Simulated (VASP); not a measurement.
# ZnSe (C2) in VASP: single point with PBE+D3(BJ)

Aim: the single point of ZnSe with PBE+D3(BJ).

Program: VASP 6.6.1. These are calculated values, not measurements. Logs are shortened: lines on timing, memory, paths and dates and some standing lists are left out, and cuts for length are marked.

### 1 The cell of the first run

The typed cell holds 6 atoms: a = 3.955 Å, b = 3.955 Å, c = 9.030 Å, α = 89.99°, β = 90.00°, γ = 120.00°.

### 2 Single point, PBE+D3(BJ)

Input file INCAR:

```
PREC     = Accurate       # precision mode
ENCUT    = 520            # plane-wave cutoff, eV
EDIFF    = 1E-6           # SCF threshold, eV
ISMEAR   = 0              # smearing method
SIGMA    = 0.02           # smearing width, eV
LREAL    = F              # projectors in reciprocal space
LASPH    = T              # aspherical terms in the spheres
NELM     = 60             # most SCF steps
ALGO     = Normal         # electronic algorithm
ISIF     = 2              # what is computed and relaxed
LWAVE    = F              # write WAVECAR
LCHARG   = F              # write CHGCAR
GGA      = PE             # functional
IVDW     = 12             # dispersion correction
NBANDS   = 36             # bands
```

Input file KPOINTS:

```
Automatic mesh
0
Gamma
  8 8 4
```

Input file POSCAR:

```
ZnSe
1.0
    3.9548984323      0.0000000000      0.0000000000
   -1.9774492162      3.4241831717      0.0642417043
    0.0000000000     -0.1682646269      9.0281218581
Se Zn
3 3
Direct
    0.1592041756     -0.0147210932      0.1596947359
    0.1593200863      0.4852491532      0.8263736685
    0.6593498399      0.4853086604      0.4930158034
    0.1592535352     -0.0147210932      0.6596947359
    0.1593740014      0.4853178263      0.3263689846
    0.6593350819      0.4852399872      0.9930204873
```

Potentials or basis: VASP PAW PBE potentials, release 64 (Se, Zn).

On the command line:

```bash
$ cat potpaw_PBE.64/Se/POTCAR potpaw_PBE.64/Zn/POTCAR > POTCAR
$ mpirun -np 1 vasp_std > vasp.out
```

OUTCAR:

```text
PREC = Accurate
   ENCUT = 520
   EDIFF = 1E-6
   ISMEAR = 0
   LREAL = F
   LASPH = T
   NELM = 60
   ISIF = 2
   GGA = PE
   IVDW = 12
 IVDW          = 12

 ion  position               nearest neighbor table
   1  0.159  0.985  0.160-   6 2.48   5 2.48   6 2.48   5 2.48
   2  0.159  0.485  0.826-   6 2.48   4 2.48   6 2.48   4 2.49
   3  0.659  0.485  0.493-   5 2.48   4 2.48   5 2.48   4 2.49
   4  0.159  0.985  0.660-   3 2.48   2 2.48   3 2.49   2 2.49
   5  0.159  0.485  0.326-   3 2.48   1 2.48   3 2.48   1 2.48
   6  0.659  0.485  0.993-   2 2.48   1 2.48   2 2.48   1 2.48

  LATTYP: Found a base centered monoclinic cell.
 ALAT       =     6.8495714873
 B/A-ratio  =     0.5773935551
 C/A-ratio  =     1.3182853530
 COS(beta)  =    -0.0001233003

  Lattice vectors:

 A1 = (  -1.9774492161,  -3.4241831717,  -0.0642417043)
 A2 = (   1.9774492162,  -3.4241831717,  -0.0642417043)
 A3 = (   0.0000000000,  -0.1682646269,   9.0281218581)

Analysis of symmetry for initial positions (statically):
=====================================================================
 Subroutine PRICEL returns:
 Original cell was already a primitive cell.

 Routine SETGRP: Setting up the symmetry group for a
 base centered monoclinic supercell.

 Subroutine GETGRP returns: Found  2 space group operations
 (whereof  1 operations were pure point group operations)
 out of a pool of  4 trial point group operations.

The static configuration has the point symmetry C_1 .
 The point group associated with its full space group is C_2 .

Analysis of symmetry for dynamics (positions and initial velocities):
=====================================================================
 Subroutine PRICEL returns:
 Original cell was already a primitive cell.

 Routine SETGRP: Setting up the symmetry group for a
 base centered monoclinic supercell.

 Subroutine GETGRP returns: Found  2 space group operations
 (whereof  1 operations were pure point group operations)
 out of a pool of  4 trial point group operations.

The dynamic configuration has the point symmetry C_1 .
 The point group associated with its full space group is C_2 .

 Subroutine INISYM returns: Found  2 space group operations
 (whereof  1 operations are pure point group operations),
 and found     1 'primitive' translations

----------------------------------------------------------------------------------------

                                     Primitive cell

  volume of cell :     122.3043

  direct lattice vectors                    reciprocal lattice vectors
     3.954898432  0.000000000  0.000000000     0.252850994  0.145969185  0.002720549
    -1.977449216  3.424183172  0.064241704     0.000000000  0.291938370  0.005441099
     0.000000000 -0.168264627  9.028121858     0.000000000 -0.002077355  0.110726292

  length of vectors
     3.954898432  3.954676067  9.029689766     0.291972652  0.291989071  0.110745777

  position of ions in fractional coordinates (direct lattice)
     0.159204176  0.985278907  0.159694736
     0.159320086  0.485249153  0.826373668
     0.659349840  0.485308660  0.493015803
     0.159253535  0.985278907  0.659694736
     0.159374001  0.485317826  0.326368985
     0.659335082  0.485239987  0.993020487

  ion indices of the primitive-cell ions
   primitive index   ion index
                 1           1
                 2           2
                 3           3
                 4           4
                 5           5
                 6           6

----------------------------------------------------------------------------------------

 KPOINTS: Automatic mesh

Automatic generation of k-mesh.
 Grid dimensions read from file:
 generate k-points for:    8    8    4

 Generating k-lattice:

  Cartesian coordinates                     Fractional coordinates (reciprocal lattice)
     0.031606374  0.018246148  0.000340069     0.125000000  0.000000000  0.000000000
     0.000000000  0.036492296  0.000680137     0.000000000  0.125000000 -0.000000000
     0.000000000 -0.000519339  0.027681573     0.000000000 -0.000000000  0.250000000

  Length of vectors
     0.036496582  0.036498634  0.027686444

  Shift w.r.t. Gamma in fractional coordinates (k-lattice)
     0.000000000  0.000000000  0.000000000

 Subroutine IBZKPT returns following result:
 ===========================================

 Found     78 irreducible k-points:

 Following reciprocal coordinates:
            Coordinates               Weight
  0.000000  0.000000  0.000000      1.000000
  0.125000  0.000000  0.000000      4.000000
  0.250000  0.000000  0.000000      4.000000
  0.375000  0.000000  0.000000      4.000000
  0.500000  0.000000  0.000000      2.000000
  0.000000  0.125000  0.000000      2.000000
[... 16 lines left out ...]
  0.125000  0.000000  0.250000      4.000000
  0.250000  0.000000  0.250000      4.000000
 [... further k-points ...]
   k-points           NKPTS =     78   k-points in BZ     NKDIM =     78   number of bands    NBANDS=     36
   number of dos      NEDOS =    301   number of ions     NIONS =      6
   total plane-waves  NPLWV =  63000
   dimension x,y,z NGX =    30 NGY =   30 NGZ =   70
   dimension x,y,z NGXF=    60 NGYF=   60 NGZF=  140
   ions per type =               3   3
   NGX,Y,Z   is equivalent  to a cutoff of  12.61, 12.61, 12.89 a.u.
   NGXF,Y,Z  is equivalent  to a cutoff of  25.22, 25.22, 25.78 a.u.
 SYSTEM =  unknown system
   PREC   = accura    normal or accurate (medium, high low for compatibility)
   ISTART =      0    job   : 0-new  1-cont  2-samecut
   ICHARG =      2    charge: 1-file 2-atom 10-const
   ISPIN  =      1    spin polarized calculation?
   LNONCOLLINEAR =      F non collinear calculations
   LSORBIT =      F    spin-orbit coupling
   LASPH  =      T    aspherical Exc in radial PAW
   ENCUT  =  520.0 eV  38.22 Ry    6.18 a.u.   7.35  7.35 16.79*2*pi/ulx,y,z
   NELM   =     60;   NELMIN=  2; NELMDL= -5     # of ELM steps
   EDIFF  = 0.1E-05   stopping-criterion for ELM
   LREAL  =      F    real-space projection
   EDIFFG = 0.1E-04   stopping-criterion for IOM
   NSW    =      0    number of steps for IOM
   IBRION =     -1    ionic relax: 0-MD 1-quasi-New 2-CG
   NFREE  =      0    steps in history (QN), initial steepest desc. (CG)
   ISIF   =      2    stress and relaxation
   ISYM   =      2    0-nonsym 1-usesym 2-fastsym
   POTIM  = 0.5000    time-step for ionic-motion
   TEBEG  =    0.0;   TEEND  =   0.0 temperature during run
   PSTRESS=    0.0 pullay stress
   NELECT =      54.0000    total number of electrons
   NUPDOWN=      -1.0000    fix difference up-down
   EMIN   =  10.00;   EMAX   =-10.00  energy-range for DOS
   EFERMI =   0.00;   METHOD = LEGACY
   ISMEAR =     0;   SIGMA  =   0.02  broadening in eV -4-tet -1-fermi 0-gaus
   EFERMI_NEDOS =   21; number of points for ismear=-14 and -15
   IALGO  =     38    algorithm
   IMIX   =      4    mixing-type and parameters
     AMIX     =   0.40;   BMIX     =  1.00
     AMIX_MAG =   1.60;   BMIX_MAG =  1.00
  volume/ion in A,a.u.               =      20.38       137.56
  Fermi-wavevector in a.u.,A,eV,Ry     =   1.246596  2.355724 21.143459  1.554000
  Thomas-Fermi vector in A             =   2.380766
   LORBIT       =      0    0 simple, 1 ext, 2 COOP (PROOUT), +10 PAW based schemes
   GGA     = PE    functional components
   LHFCALC =     F    Hartree Fock is set to
   AEXX    =    0.0000 exact exchange contribution
   IVDW    =    12    specifies the selected vdW correction
   LEPSILON=     F    determine dielectric tensor
   LRPA    =     F    only Hartree local field effects (RPA)
 non-spin polarized calculation
 Gauss-broadening in eV      SIGMA  =   0.02
  energy-cutoff  :      520.00
  volume of cell :      122.30
 maximum number of plane-waves:      3327
 NGX is ok and might be reduce to    30
   NGX = 15   NGY = 15   NGZ = 33

 number of electron      54.0000016 magnetization

 Free energy of the ion-electron system (eV)
  ---------------------------------------------------
  ext. energy  EPLUGINS =         0.00000000
  ---------------------------------------------------
  free energy    TOTEN  =       -17.03270098 eV

  energy without entropy =      -17.03270098  energy(sigma->0) =      -17.03270098

 E-fermi :   2.8139     XC(G=0): -10.0354

 val. band max:        2.6830658379   @ k =   0.0000  -0.0000   0.5000
 cond. band min:       3.3665625219   @ k =   0.0000   0.0000   0.0000
 fundamental gap:      0.6834966840
 Fermi energy:         2.8139225327

 k-point     1 :       0.0000    0.0000    0.0000
  band No.  band energies     occupation
      1     -11.1176      2.00000
      2     -10.1638      2.00000
      3     -10.1633      2.00000
      4      -4.2420      2.00000
      5      -4.2420      2.00000
      6      -4.2304      2.00000
[... 28 lines left out ...]
     35       9.9820      0.00000
     36      10.5988      0.00000

 k-point     2 :       0.1250    0.0000    0.0000
  band No.  band energies     occupation
      1     -11.0099      2.00000
      2     -10.1039      2.00000
      3     -10.1009      2.00000
      4      -4.2682      2.00000
      5      -4.2469      2.00000
      6      -4.1905      2.00000
[... 28 lines left out ...]
     35       9.6885      0.00000
     36       9.9946      0.00000

 k-point     3 :       0.2500    0.0000    0.0000
  band No.  band energies     occupation
      1     -10.7168      2.00000
      2      -9.9540      2.00000
      3      -9.9531      2.00000
      4      -4.2825      2.00000
      5      -4.2081      2.00000
      6      -4.1532      2.00000
[... 28 lines left out ...]
     35       9.2036      0.00000
     36      10.4662      0.00000
[... 742 lines left out ...]
 k-point    23 :       0.1250    0.0000    0.2500
  band No.  band energies     occupation
      1     -10.9409      2.00000
      2     -10.4435      2.00000
      3      -9.8151      2.00000
      4      -4.3186      2.00000
      5      -4.3079      2.00000
      6      -4.1486      2.00000
[... 28 lines left out ...]
     35       9.5160      0.00000
     36      10.2904      0.00000

 k-point    24 :       0.2500    0.0000    0.2500
  band No.  band energies     occupation
      1     -10.6571      2.00000
      2     -10.2317      2.00000
      3      -9.7284      2.00000
      4      -4.3035      2.00000
      5      -4.2195      2.00000
      6      -4.1617      2.00000
[... 28 lines left out ...]
     35       9.4243      0.00000
     36      10.0004      0.00000

 [... further k-points ...]

------------------------ aborting loop because EDIFF is reached ----------------------------------------

 Edisp (eV)   -2.18113

 E8    (eV) :    -0.9144

  FORCE on cell =-STRESS in cart. coord.  units (eV):
  Direction    XX          YY          ZZ          XY          YZ          ZX
  --------------------------------------------------------------------------------------
  -------------------------------------------------------------------------------------
  Total       0.17442     0.17808     0.30911    -0.00000    -0.00381    -0.00000
  in kB       2.28485     2.33282     4.04938    -0.00000    -0.04997    -0.00000
  external pressure =        2.89 kB  Pullay stress =        0.00 kB

 VOLUME and BASIS-vectors are now :
 -----------------------------------------------------------------------------
  energy-cutoff  :      520.00
  volume of cell :      122.30
      direct lattice vectors                 reciprocal lattice vectors
     3.954898432  0.000000000  0.000000000     0.252850994  0.145969185  0.002720549
    -1.977449216  3.424183172  0.064241704     0.000000000  0.291938370  0.005441099
     0.000000000 -0.168264627  9.028121858     0.000000000 -0.002077355  0.110726292

 POSITION                                       TOTAL-FORCE (eV/Angst)
 -----------------------------------------------------------------------------------
     -1.31870      3.34690      1.50504         0.001370      0.000000      0.000000
     -0.32946      1.52253      7.49178        -0.000515      0.000840     -0.001010
      1.64799      1.57883      4.48218        -0.000515     -0.000840      0.001010
     -1.31851      3.26277      6.01910         0.000566      0.000000      0.000000
     -0.32938      1.60690      2.97768        -0.000454      0.000454     -0.001418
      1.64807      1.49446      8.99628        -0.000454     -0.000454      0.001418
 -----------------------------------------------------------------------------------
    total drift:                                0.000022     -0.000115     -0.000004

  FREE ENERGIE OF THE ION-ELECTRON SYSTEM (eV)
  ---------------------------------------------------
  free  energy   TOTEN  =       -19.2138275840 eV

  energy  without entropy=      -19.2138275840  energy(sigma->0) =      -19.21382758
```

It took 4.3 min on 1 thread of Intel Xeon Platinum 8488C (Sapphire Rapids), shared host; peak memory 0.43 GiB.

Results:

- Free energy: -19.2138 eV
- Pressure: 0.3 GPa
- Band gap on the k mesh: 0.68 eV (least direct gap 0.72 eV)
- Dispersion energy per atom: -0.364 eV

Caveat: semilocal functionals underestimate gaps, and a narrow one can read as zero. A k mesh can miss the band edges.
